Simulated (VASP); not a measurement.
# Ti3Si in VASP: a series of runs

Ti3Si is run at these levels: PBE; tasks: relaxation of the atoms.

Program: VASP 6.6.1. These are calculated values, not measurements. Logs are shortened: lines on timing, memory, paths and dates and some standing lists are left out, and cuts for length are marked.

## (1) The cell of the first run

The cell holds a slab with vacuum, 4 atoms: a = 2.908 Å, b = 2.908 Å, c = 19.306 Å, α = 90.00°, β = 90.00°, γ = 90.00°.

## (2) Relaxation of the atoms, PBE

INCAR reads:

```
SYSTEM = Ti3Si
PREC = Accurate
ENCUT = 450
EDIFF = 1E-7
ISMEAR = 0
SIGMA = 0.1
LREAL = .False.
LASPH = .True.
NELM = 120
ALGO = Normal
ISIF = 2
LWAVE = .False.
LCHARG = .False.
LDIPOL = .True.
IDIPOL = 3
DIPOL = 0.5 0.5 0.356
GGA = PE
IBRION = 2
NSW = 36
EDIFFG = -0.025
GGA_COMPAT = .False.
NELMIN = 4
NELMDL = -8
```

KPOINTS reads:

```
regular mesh
0
Gamma
  9 9 1
  0 0 0
```

POSCAR reads:

```
Ti3Si
1.0
    2.9075446931      0.0000000000      0.0000000000
    0.0000000000      2.9075446931      0.0000000000
    0.0000000000      0.0000000000     19.3059825779
Ti Si
3 1
Selective dynamics
Direct
    0.5000000000      0.5000000000      0.2071896617  F F F
    0.0000000000      0.0000000000      0.3057583565  F F F
    0.5000000000      0.5000000000      0.4043297225  F F F
    0.8333333333      1.0000000000      0.5047299841  F F T
```

Potentials or basis: VASP PAW PBE potentials, release 64 (Ti_sv, Si).

Launch:

```
cat potpaw_PBE.64/Ti_sv/POTCAR potpaw_PBE.64/Si/POTCAR > POTCAR
mpirun -np 1 vasp_std > vasp.out
```

OUTCAR:

```text
SYSTEM = Ti3Si
   PREC = Accurate
   ENCUT = 450
   EDIFF = 1E-7
   ISMEAR = 0
   LREAL = .False.
   LASPH = .True.
   NELM = 120
   ISIF = 2
   GGA = PE
   IBRION = 2
   NSW = 36
   EDIFFG = -0.025
   NELMIN = 4
   NELMDL = -8

 ion  position               nearest neighbor table
   1  0.500  0.500  0.207-   2 2.80   2 2.80   2 2.80   2 2.80
   2  0.000  0.000  0.306-   1 2.80   1 2.80   1 2.80   1 2.80   3 2.80   3 2.80   3 2.80   3 2.80

   3  0.500  0.500  0.404-   4 2.61   4 2.61   2 2.80   2 2.80   2 2.80   2 2.80
   4  0.833  0.000  0.505-   3 2.61   3 2.61

  LATTYP: Found a simple tetragonal cell.
 ALAT       =     2.9075446931
 C/A-ratio  =     6.6399607283

  Lattice vectors:

 A1 = (   2.9075446931,   0.0000000000,   0.0000000000)
 A2 = (   0.0000000000,   2.9075446931,   0.0000000000)
 A3 = (   0.0000000000,   0.0000000000,  19.3059825779)

Analysis of symmetry for initial positions (statically):
=====================================================================
 Subroutine PRICEL returns:
 Original cell was already a primitive cell.

 Routine SETGRP: Setting up the symmetry group for a
 simple tetragonal supercell.

 Subroutine GETGRP returns: Found  2 space group operations
 (whereof  2 operations were pure point group operations)
 out of a pool of 16 trial point group operations.

The static configuration has the point symmetry C_1h.

Analysis of symmetry for dynamics (positions and initial velocities):
=====================================================================
 Subroutine PRICEL returns:
 Original cell was already a primitive cell.

 Routine SETGRP: Setting up the symmetry group for a
 simple tetragonal supercell.

 Subroutine GETGRP returns: Found  2 space group operations
 (whereof  2 operations were pure point group operations)
 out of a pool of 16 trial point group operations.

The dynamic configuration has the point symmetry C_1h.

Analysis of constrained symmetry for selective dynamics:
=====================================================================
 Subroutine PRICEL returns:
 Original cell was already a primitive cell.

 Routine SETGRP: Setting up the symmetry group for a
 simple tetragonal supercell.

 Subroutine GETGRP returns: Found  2 space group operations
 (whereof  2 operations were pure point group operations)
 out of a pool of 16 trial point group operations.

[... 116 lines left out ...]
   EMIN   =  10.00;   EMAX   =-10.00  energy-range for DOS
   EFERMI =   0.00;   METHOD = LEGACY
   ISMEAR =     0;   SIGMA  =   0.10  broadening in eV -4-tet -1-fermi 0-gaus
   EFERMI_NEDOS =   21; number of points for ismear=-14 and -15
   IALGO  =     38    algorithm
   IMIX   =      4    mixing-type and parameters
     AMIX     =   0.40;   BMIX     =  1.00
     AMIX_MAG =   1.60;   BMIX_MAG =  1.00
  volume/ion in A,a.u.               =      40.80       275.35
  Fermi-wavevector in a.u.,A,eV,Ry     =   1.024503  1.936030 14.280764  1.049607
  Thomas-Fermi vector in A             =   2.158294
   LORBIT       =      0    0 simple, 1 ext, 2 COOP (PROOUT), +10 PAW based schemes
   GGA     = PE    functional components
   LHFCALC =     F    Hartree Fock is set to
   AEXX    =    0.0000 exact exchange contribution
   IVDW    =     0    specifies the selected vdW correction
   LEPSILON=     F    determine dielectric tensor
   LRPA    =     F    only Hartree local field effects (RPA)
 conjugate gradient relaxation of ions
 non-spin polarized calculation
 Gauss-broadening in eV      SIGMA  =   0.10
  energy-cutoff  :      450.00
  volume of cell :      163.21
 maximum number of plane-waves:      3564
   NGX = 11   NGY = 11   NGZ = 67

 dipolmoment           0.000000      0.000000     -0.207394 electrons x Angstroem

--------------------------------------- Ionic step        1  -------------------------------------------

 number of electron      40.0000033 magnetization

 Free energy of the ion-electron system (eV)
  ---------------------------------------------------
  ext. energy  EPLUGINS =         0.00000000
  ---------------------------------------------------
  free energy    TOTEN  =       -27.27281124 eV

  energy without entropy =      -27.23321510  energy(sigma->0) =      -27.25301317

------------------------ aborting loop because EDIFF is reached ----------------------------------------

  FORCE on cell =-STRESS in cart. coord.  units (eV):
  Direction    XX          YY          ZZ          XY          YZ          ZX
  --------------------------------------------------------------------------------------
  -------------------------------------------------------------------------------------
  Total       -2.5852407     -2.1696255      1.3373531      0.0000000      0.0000000      1.4934477
  in kB      -25.3785535    -21.2985798     13.1284053      0.0000000      0.0000000     14.6607399
  external PRESSURE =     -11.1829093 kB  Pullay stress =       0.0000000 kB
[... 139 lines left out ...]
--------------------------------------- Ionic step        5  -------------------------------------------

 number of electron      40.0000033 magnetization

 dipolmoment           0.000000      0.000000      0.071982 electrons x Angstroem

 Free energy of the ion-electron system (eV)
  ---------------------------------------------------
  ext. energy  EPLUGINS =         0.00000000
  ---------------------------------------------------
  free energy    TOTEN  =       -27.28130739 eV

  energy without entropy =      -27.23969161  energy(sigma->0) =      -27.26049950

 E-fermi :   0.8955     XC(G=0):  -5.6838

 val. band max:        0.8936792199   @ k =   0.2222   0.1111   0.0000
 cond. band min:       0.8966632279   @ k =   0.4444   0.4444   0.0000
 fundamental gap:      0.0029840079
 Fermi energy:         0.8954623664

 k-point     1 :       0.0000    0.0000    0.0000
  band No.  band energies     occupation
      1     -55.9347      2.00000
      2     -55.7226      2.00000
      3     -55.4777      2.00000
      4     -32.3563      2.00000
      5     -32.0977      2.00000
      6     -31.9750      2.00000
[... 637 lines left out ...]
     23       2.3031      0.00000
     24       2.5632      0.00000

 [... further k-points ...]

------------------------ aborting loop because EDIFF is reached ----------------------------------------

 vacuum level on the upper side and lower side of the slab       (xc-potential included)         0.609        -0.942

  FORCE on cell =-STRESS in cart. coord.  units (eV):
  Direction    XX          YY          ZZ          XY          YZ          ZX
  --------------------------------------------------------------------------------------
  -------------------------------------------------------------------------------------
  Total       -2.9723661     -2.7687953      0.8963975      0.0000000      0.0000000      1.2721439
  in kB      -29.1788499    -27.1804554      8.7996730      0.0000000      0.0000000     12.4882657
  external PRESSURE =     -15.8532108 kB  Pullay stress =       0.0000000 kB
[... 19 lines left out ...]
  FREE ENERGIE OF THE ION-ELECTRON SYSTEM (eV)
  ---------------------------------------------------
  free  energy   TOTEN  =       -27.2813073888 eV

  energy  without entropy=      -27.2396916126  energy(sigma->0) =      -27.26049950

 reached required accuracy - stopping structural energy minimisation

 vacuum level on the upper side and lower side of the slab         6.035         4.437
```

OSZICAR:

```text
N       E                     dE             d eps       ncg     rms          rms(c)
DAV:   1     0.406416378191E+03    0.40642E+03   -0.20636E+04  1384   0.150E+03
DAV:   2     0.234069837403E+02   -0.38301E+03   -0.38039E+03  1328   0.466E+02
DAV:   3    -0.241425217906E+02   -0.47550E+02   -0.47062E+02  2336   0.140E+02
[... 86 lines left out ...]
DAV:  10    -0.272813063103E+02   -0.33288E-06   -0.18011E-07  1152   0.357E-03    0.138E-03
DAV:  11    -0.272813066943E+02   -0.38404E-06   -0.56977E-08  1088   0.162E-03    0.114E-03
DAV:  12    -0.272813070730E+02   -0.37869E-06   -0.65399E-08  1040   0.117E-03    0.783E-04
DAV:  13    -0.272813073350E+02   -0.26199E-06   -0.56137E-08   984   0.798E-04    0.493E-04
DAV:  14    -0.272813073888E+02   -0.53733E-07   -0.19698E-08   944   0.720E-04
   5 F= -.27281307E+02 E0= -.27260500E+02  d E =-.849615E-02
```

CONTCAR:

```text
Ti3Si
   1.00000000000000
     2.9075446931000002    0.0000000000000000    0.0000000000000000
     0.0000000000000000    2.9075446931000002    0.0000000000000000
     0.0000000000000000    0.0000000000000000   19.3059825779000001
  Ti              Si
     3     1
Selective dynamics
Direct
     0.5000000000000000    0.5000000000000000    0.2071896616999993   F   F   F
     0.0000000000000000    0.0000000000000000    0.3057583565000002   F   F   F
     0.5000000000000000    0.5000000000000000    0.4043297225000018   F   F   F
     0.8333333332999970    0.0000000000000000    0.5089961238197401   F   F   T

  0.00000000E+00  0.00000000E+00  0.00000000E+00
  0.00000000E+00  0.00000000E+00  0.00000000E+00
  0.00000000E+00  0.00000000E+00  0.00000000E+00
  0.00000000E+00  0.00000000E+00  0.00000000E+00
```

It took 8.1 min on 1 thread of Intel Xeon 6975P-C, shared host; peak memory 0.27 GiB.

What came out:

* Free energy: -27.2813 eV
* Energy gained by relaxing: 2.1 meV/atom
* Ionic steps: 5
* Band gap on the k mesh: zero (band 20 reaches 1.02 eV, above the bottom of band 21 at 0.79 eV)

The path:
| step | energy change (eV) | largest force on free atoms (eV/Å) | pressure (GPa) |
| --- | --- | --- | --- |
| 1 | 0.0000 | 0.2208 | -1.12 |
| 2 | -0.0022 | 0.1884 | -1.18 |
| 3 | -0.0067 | 0.0969 | -1.37 |
| 4 | -0.0077 | 0.0588 | -1.71 |
| 5 | -0.0085 | 0.0038 | -1.59 |

Final structure:
```xyz
4
Lattice="2.9075 0.0000 0.0000 0.0000 2.9075 0.0000 0.0000 0.0000 19.3060" Properties=species:S:1:pos:R:3 pbc="T T T"
Ti    1.4538    1.4538    4.0000
Ti    0.0000    0.0000    5.9030
Ti    1.4538    1.4538    7.8060
Si    2.4230    0.0000    9.8267
```

Levels at points of the mesh, in eV from the Fermi level:
| k point | band 17 | band 18 | band 19 | band 20 | band 21 | band 22 | band 23 | band 24 |
| --- | --- | --- | --- | --- | --- | --- | --- | --- |
| (0.00, 0.00, 0.00) | -1.64 | -0.70 | -0.54 | 0.01 | 0.72 | 1.02 | 1.07 | 1.80 |

(Part 1 of 2 ends here.)
